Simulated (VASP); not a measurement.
# LuSb (Fm-3m) in VASP: further runs

The runs below take LuSb through single point, with PBEsol.

All numbers are computed with VASP 6.6.1; they aren't measurements. Logs are shortened: lines on timing, memory, paths and dates and some standing lists are left out, and cuts for length are marked.

## (1) The cell of the first run

It takes space group Fm-3m (No. 225, cubic). The conventional cell has a = 5.996 Å, b = 5.996 Å, c = 5.996 Å, α = 90.00°, β = 90.00°, γ = 90.00°. Within 3.9 Å of Lu (site symmetry m-3m) lie 6 Sb at 3.00 Å. Sb (site symmetry m-3m) has 6 Lu at 3.00 Å within 3.9 Å.

## (2) Single point, PBEsol

Contents of INCAR:

```
PREC     = Accurate       # precision mode
ENCUT    = 600            # plane-wave cutoff, eV
EDIFF    = 1E-6           # SCF threshold, eV
ISMEAR   = -1             # smearing method
SIGMA    = 0.1            # smearing width, eV
LREAL    = False          # projectors in reciprocal space
LASPH    = True           # aspherical terms in the spheres
NELM     = 120            # most SCF steps
ALGO     = Normal         # electronic algorithm
ISIF     = 2              # what is computed and relaxed
LWAVE    = False          # write WAVECAR
LCHARG   = False          # write CHGCAR
GGA      = PS             # functional
NBANDS   = 22             # bands
GGA_COMPAT= False
```

Contents of KPOINTS:

```
Automatic mesh
0
Gamma
  12 12 12
```

Contents of POSCAR:

```
LuSb
1.0
    4.2401201848      0.0000000000      0.0000000000
    2.1200600924      3.6720517952      0.0000000000
    2.1200600924      1.2240172651      3.4620436336
Lu Sb
1 1
Direct
    0.0000000000      0.0000000000      0.0000000000
    0.5000000000      0.5000000000      0.5000000000
```

Potentials or basis: VASP PAW PBE potentials, release 64 (Lu, Sb).

Run with:

```bash
$ cat potpaw_PBE.64/Lu/POTCAR potpaw_PBE.64/Sb/POTCAR > POTCAR
$ mpirun -np 1 vasp_std > vasp.out
```

OUTCAR:

```text
PREC = Accurate
   ENCUT = 600
   EDIFF = 1E-6
   ISMEAR = -1
   LREAL = False
   LASPH = True
   NELM = 120
   ISIF = 2
   GGA = PS

 ion  position               nearest neighbor table
   1  0.000  0.000  0.000-   2 3.00   2 3.00   2 3.00   2 3.00   2 3.00   2 3.00
   2  0.500  0.500  0.500-   1 3.00   1 3.00   1 3.00   1 3.00   1 3.00   1 3.00

  LATTYP: Found a face centered cubic cell.
 ALAT       =     5.9964354715

  Lattice vectors:

 A1 = (   4.2401201848,   0.0000000000,   0.0000000000)
 A2 = (   2.1200600924,   3.6720517952,   0.0000000000)
 A3 = (   2.1200600924,   1.2240172651,   3.4620436336)

Analysis of symmetry for initial positions (statically):
=====================================================================
 Subroutine PRICEL returns:
 Original cell was already a primitive cell.

 Routine SETGRP: Setting up the symmetry group for a
 face centered cubic supercell.

 Subroutine GETGRP returns: Found 48 space group operations
 (whereof 48 operations were pure point group operations)
 out of a pool of 48 trial point group operations.

The static configuration has the point symmetry O_h .

Analysis of symmetry for dynamics (positions and initial velocities):
=====================================================================
 Subroutine PRICEL returns:
 Original cell was already a primitive cell.

 Routine SETGRP: Setting up the symmetry group for a
 face centered cubic supercell.

 Subroutine GETGRP returns: Found 48 space group operations
 (whereof 48 operations were pure point group operations)
 out of a pool of 48 trial point group operations.

The dynamic configuration has the point symmetry O_h .

 Subroutine INISYM returns: Found 48 space group operations
 (whereof 48 operations are pure point group operations),
 and found     1 'primitive' translations

----------------------------------------------------------------------------------------

                                     Primitive cell

  volume of cell :      53.9038

  direct lattice vectors                    reciprocal lattice vectors
     4.240120185  0.000000000  0.000000000     0.235842372 -0.136163657 -0.096282245
     2.120060092  3.672051795  0.000000000     0.000000000  0.272327313 -0.096282245
[... 78 lines left out ...]
   ICHARG =      2    charge: 1-file 2-atom 10-const
   ISPIN  =      1    spin polarized calculation?
   LNONCOLLINEAR =      F non collinear calculations
   LSORBIT =      F    spin-orbit coupling
   LASPH  =      T    aspherical Exc in radial PAW
   ENCUT  =  600.0 eV  44.10 Ry    6.64 a.u.   8.47  8.47  8.47*2*pi/ulx,y,z
   NELM   =    120;   NELMIN=  2; NELMDL= -5     # of ELM steps
   EDIFF  = 0.1E-05   stopping-criterion for ELM
   LREAL  =      F    real-space projection
   EDIFFG = 0.1E-04   stopping-criterion for IOM
   NSW    =      0    number of steps for IOM
   IBRION =     -1    ionic relax: 0-MD 1-quasi-New 2-CG
   NFREE  =      0    steps in history (QN), initial steepest desc. (CG)
   ISIF   =      2    stress and relaxation
   ISYM   =      2    0-nonsym 1-usesym 2-fastsym
   POTIM  = 0.5000    time-step for ionic-motion
   TEBEG  =    0.0;   TEEND  =   0.0 temperature during run
   PSTRESS=    0.0 pullay stress
   NELECT =      30.0000    total number of electrons
   NUPDOWN=      -1.0000    fix difference up-down
   EMIN   =  10.00;   EMAX   =-10.00  energy-range for DOS
   EFERMI =   0.00;   METHOD = LEGACY
   ISMEAR =    -1;   SIGMA  =   0.10  broadening in eV -4-tet -1-fermi 0-gaus
   EFERMI_NEDOS =   21; number of points for ismear=-14 and -15
   IALGO  =     38    algorithm
   IMIX   =      4    mixing-type and parameters
     AMIX     =   0.40;   BMIX     =  1.00
     AMIX_MAG =   1.60;   BMIX_MAG =  1.00
  volume/ion in A,a.u.               =      26.95       181.88
  Fermi-wavevector in a.u.,A,eV,Ry     =   1.346611  2.544725 24.672268  1.813361
  Thomas-Fermi vector in A             =   2.474429
   LORBIT       =      0    0 simple, 1 ext, 2 COOP (PROOUT), +10 PAW based schemes
   GGA     = PS    functional components
   LHFCALC =     F    Hartree Fock is set to
   AEXX    =    0.0000 exact exchange contribution
   IVDW    =     0    specifies the selected vdW correction
   LEPSILON=     F    determine dielectric tensor
   LRPA    =     F    only Hartree local field effects (RPA)
 non-spin polarized calculation
  energy-cutoff  :      600.00
  volume of cell :       53.90
 maximum number of plane-waves:      1828
 NGX is ok and might be reduce to    36
   NGX = 17   NGY = 17   NGZ = 17

 number of electron      30.0000006 magnetization

 Free energy of the ion-electron system (eV)
  ---------------------------------------------------
  ext. energy  EPLUGINS =         0.00000000
  ---------------------------------------------------
  free energy    TOTEN  =       -11.55543646 eV

  energy without entropy =      -11.54526865  energy(sigma->0) =      -11.55035256

 E-fermi :   5.0762     XC(G=0): -10.6093

 val. band max:        5.0309208207   @ k =   0.0833  -0.0000   0.0000
 cond. band min:       5.1453405273   @ k =   0.4167   0.3333   0.0000
 fundamental gap:      0.1144197065
 Fermi energy:         5.0762178742

 k-point     1 :       0.0000    0.0000    0.0000
  band No.  band energies     occupation
      1     -51.3527      2.00000
      2     -22.0067      2.00000
      3     -22.0067      2.00000
      4     -22.0067      2.00000
      5      -5.4791      2.00000
      6      -0.0909      2.00000
[... 589 lines left out ...]
     21      11.0062      0.00000
     22      13.6797      0.00000

 [... further k-points ...]

------------------------ aborting loop because EDIFF is reached ----------------------------------------

  FORCE on cell =-STRESS in cart. coord.  units (eV):
  Direction    XX          YY          ZZ          XY          YZ          ZX
  --------------------------------------------------------------------------------------
  -------------------------------------------------------------------------------------
  Total        0.0854357      0.0854357      0.0854357     -0.0000000      0.0000000      0.0000000
  in kB        2.5393954      2.5393954      2.5393954     -0.0000000      0.0000000      0.0000000
  external PRESSURE =       2.5393954 kB  Pullay stress =       0.0000000 kB

 VOLUME and BASIS-vectors are now :
 -----------------------------------------------------------------------------
  energy-cutoff  :      600.00
  volume of cell :       53.90
      direct lattice vectors                 reciprocal lattice vectors
     4.240120185  0.000000000  0.000000000     0.235842372 -0.136163657 -0.096282245
     2.120060092  3.672051795  0.000000000     0.000000000  0.272327313 -0.096282245
     2.120060092  1.224017265  3.462043634     0.000000000  0.000000000  0.288846735

 POSITION                                       TOTAL-FORCE (eV/Angst)
 -----------------------------------------------------------------------------------
      0.00000      0.00000      0.00000        -0.000000      0.000000      0.000000
      4.24012      2.44803      1.73102         0.000000     -0.000000      0.000000
 -----------------------------------------------------------------------------------
    total drift:                                0.000000     -0.000000     -0.000000

  FREE ENERGIE OF THE ION-ELECTRON SYSTEM (eV)
  ---------------------------------------------------
  free  energy   TOTEN  =       -11.5554364645 eV

  energy  without entropy=      -11.5452686470  energy(sigma->0) =      -11.55035256
```

stdout:

```text
POSCAR found type information on POSCAR LuSb
 POSCAR found :  2 types and       2 ions
 scaLAPACK will be used
 -----------------------------------------------------------------------------
|                                                                             |
|                                                                             |
|     You enforced a specific xc type in the INCAR file but a different       |
|     I HOPE YOU KNOW WHAT YOU ARE DOING!                                     |
|                                                                             |
 -----------------------------------------------------------------------------

 LDA part: xc-table for (Slater+PW92), standard interpolation
 POSCAR, INCAR and KPOINTS ok, starting setup
 FFT: planning ... GRIDC
 FFT: planning ... GRID_SOFT
 FFT: planning ... GRID
 WAVECAR not read
 entering main loop
```

Wall time 1.8 min (1 thread of Intel Xeon 8481C, shared host); peak memory 0.29 GiB.

Results:

| Property | Result |
| --- | --- |
| Free energy | -11.5554 eV |
| Pressure | 0.3 GPa |
| Band gap on the k mesh | zero (bands 15 and 16 overlap by 1.55 eV) |

Caveat: the PAW data sets were made with another functional, which shifts forces and pressure a little; spin-orbit coupling is left out, which moves the levels of the heavy elements.

## (3) Single point, PBEsol

This run uses another cell than the first one, of 26.41 Å³/atom.

Contents of INCAR:

```
  ALGO = Normal
  EDIFF = 1E-6
  ENCUT = 600
  GGA = PS
  GGA_COMPAT = F
  ISIF = 2
  ISMEAR = -1
  LASPH = T
  LCHARG = F
  LREAL = F
  LWAVE = F
  NBANDS = 22
  NELM = 120
  PREC = Accurate
  SIGMA = 0.1
```

Contents of KPOINTS:

```
k-points
0
Gamma
  12 12 12
```

Contents of POSCAR:

```
LuSb
1.0
    4.2116621449      0.0000000000      0.0000000000
    2.1058310725      3.6474064097      0.0000000000
    2.1058310725      1.2158021366      3.4388077413
Lu Sb
1 1
Direct
    0.0000000000      0.0000000000      0.0000000000
    0.5000000000      0.5000000000      0.5000000000
```

Potentials or basis: VASP PAW PBE potentials, release 64 (Lu, Sb).

Run with:

```bash
$ cat potpaw_PBE.64/Lu/POTCAR potpaw_PBE.64/Sb/POTCAR > POTCAR
$ mpirun -np 1 vasp_std > vasp.out
```

OUTCAR:

```text
EDIFF = 1E-6
   ENCUT = 600
   GGA = PS
   ISIF = 2
   ISMEAR = -1
   LASPH = T
   LREAL = F
   NELM = 120
   PREC = Accurate

 ion  position               nearest neighbor table
   1  0.000  0.000  0.000-   2 2.98   2 2.98   2 2.98   2 2.98   2 2.98   2 2.98
   2  0.500  0.500  0.500-   1 2.98   1 2.98   1 2.98   1 2.98   1 2.98   1 2.98

  LATTYP: Found a face centered cubic cell.
 ALAT       =     5.9561897256

  Lattice vectors:

 A1 = (   4.2116621449,   0.0000000000,   0.0000000000)
 A2 = (   2.1058310725,   3.6474064097,   0.0000000000)
 A3 = (   2.1058310725,   1.2158021366,   3.4388077413)

Analysis of symmetry for initial positions (statically):
=====================================================================
 Subroutine PRICEL returns:
 Original cell was already a primitive cell.

 Routine SETGRP: Setting up the symmetry group for a
 face centered cubic supercell.

 Subroutine GETGRP returns: Found 48 space group operations
 (whereof 48 operations were pure point group operations)
 out of a pool of 48 trial point group operations.

[... 157 lines left out ...]
  ---------------------------------------------------
  free energy    TOTEN  =       -11.54880794 eV

  energy without entropy =      -11.53842628  energy(sigma->0) =      -11.54361711

 E-fermi :   5.2259     XC(G=0): -10.7061

 val. band max:        5.2075819375   @ k =   0.0833   0.0000  -0.0000
 cond. band min:       5.2827551752   @ k =   0.4167   0.3333  -0.0000
 fundamental gap:      0.0751732377
 Fermi energy:         5.2258712110

 k-point     1 :       0.0000    0.0000    0.0000
  band No.  band energies     occupation
      1     -51.1308      2.00000
      2     -21.7914      2.00000
      3     -21.7914      2.00000
      4     -21.7914      2.00000
      5      -5.4151      2.00000
      6       0.1153      2.00000
[... 589 lines left out ...]
     21      11.2718      0.00000
     22      13.9938      0.00000

 [... further k-points ...]

------------------------ aborting loop because EDIFF is reached ----------------------------------------

  FORCE on cell =-STRESS in cart. coord.  units (eV):
  Direction    XX          YY          ZZ          XY          YZ          ZX
  --------------------------------------------------------------------------------------
  -------------------------------------------------------------------------------------
  Total        0.5564435      0.5564435      0.5564435      0.0000000      0.0000000      0.0000000
  in kB       16.8766422     16.8766422     16.8766422      0.0000000      0.0000000      0.0000000
  external PRESSURE =      16.8766422 kB  Pullay stress =       0.0000000 kB

 VOLUME and BASIS-vectors are now :
 -----------------------------------------------------------------------------
  energy-cutoff  :      600.00
  volume of cell :       52.83
      direct lattice vectors                 reciprocal lattice vectors
     4.211662145  0.000000000  0.000000000     0.237435949 -0.137083709 -0.096932820
     2.105831073  3.647406410  0.000000000     0.000000000  0.274167419 -0.096932820
     2.105831073  1.215802137  3.438807741     0.000000000  0.000000000  0.290798461

 POSITION                                       TOTAL-FORCE (eV/Angst)
 -----------------------------------------------------------------------------------
      0.00000      0.00000      0.00000         0.000000      0.000000      0.000000
      4.21166      2.43160      1.71940        -0.000000     -0.000000      0.000000
 -----------------------------------------------------------------------------------
    total drift:                                0.000000     -0.000000     -0.000000

  FREE ENERGIE OF THE ION-ELECTRON SYSTEM (eV)
  ---------------------------------------------------
  free  energy   TOTEN  =       -11.5488079437 eV

  energy  without entropy=      -11.5384262774  energy(sigma->0) =      -11.54361711
```

OSZICAR:

```text
N       E                     dE             d eps       ncg     rms          rms(c)
DAV:   1     0.151640230796E+03    0.15164E+03   -0.12741E+04  4136   0.449E+03
DAV:   2     0.111500821049E+01   -0.15053E+03   -0.14440E+03  3572   0.512E+02
DAV:   3    -0.112219561940E+02   -0.12337E+02   -0.12173E+02  3746   0.902E+01
DAV:   4    -0.117882357674E+02   -0.56628E+00   -0.56398E+00  4662   0.169E+01
DAV:   5    -0.118012483995E+02   -0.13013E-01   -0.13007E-01  4322   0.238E+00    0.600E+00
DAV:   6    -0.115826019552E+02    0.21865E+00   -0.48841E-01  5220   0.198E+01    0.326E+00
DAV:   7    -0.115505225854E+02    0.32079E-01   -0.16765E-01  4896   0.295E+00    0.103E+00
DAV:   8    -0.115487021464E+02    0.18204E-02   -0.18914E-02  4828   0.169E+00    0.218E-01
DAV:   9    -0.115487498229E+02   -0.47676E-04   -0.10021E-03  4652   0.361E-01    0.854E-02
DAV:  10    -0.115488171089E+02   -0.67286E-04   -0.20946E-04  4482   0.131E-01    0.278E-02
DAV:  11    -0.115488102026E+02    0.69063E-05   -0.64916E-05  4608   0.613E-02    0.873E-03
DAV:  12    -0.115488080231E+02    0.21796E-05   -0.68392E-06  4480   0.221E-02    0.219E-03
DAV:  13    -0.115488079437E+02    0.79398E-07   -0.51317E-07  2496   0.433E-03
   1 F= -.11548808E+02 E0= -.11543617E+02  d E =-.103817E-01
```

Run time: 1.7 min. Hardware: 1 thread of Intel Xeon 8481C, shared host; peak memory 0.29 GiB.

What came out:

* Free energy: -11.5488 eV
* Pressure: 1.7 GPa
* Band gap on the k mesh: zero (bands 15 and 16 overlap by 1.66 eV)

Levels at points of the mesh, in eV from the Fermi level:
```
           k point  band 13  band 14  band 15  band 16  band 17  band 18
(0.00, 0.00, 0.00)     1.03     1.03     1.03     1.19     1.19     1.19
(0.50, 0.00, 0.00)    -5.04    -1.91    -1.91     3.30     3.40     3.40
(0.50, 0.50, 0.00)    -3.41    -0.82    -0.82    -0.63     1.91     3.05
```

Caveat: the PAW data sets were made with another functional, which shifts forces and pressure a little; spin-orbit coupling is left out, which moves the levels of the heavy elements.

The gap in the log of VASP goes by the Fermi energy; the results here count the filled bands.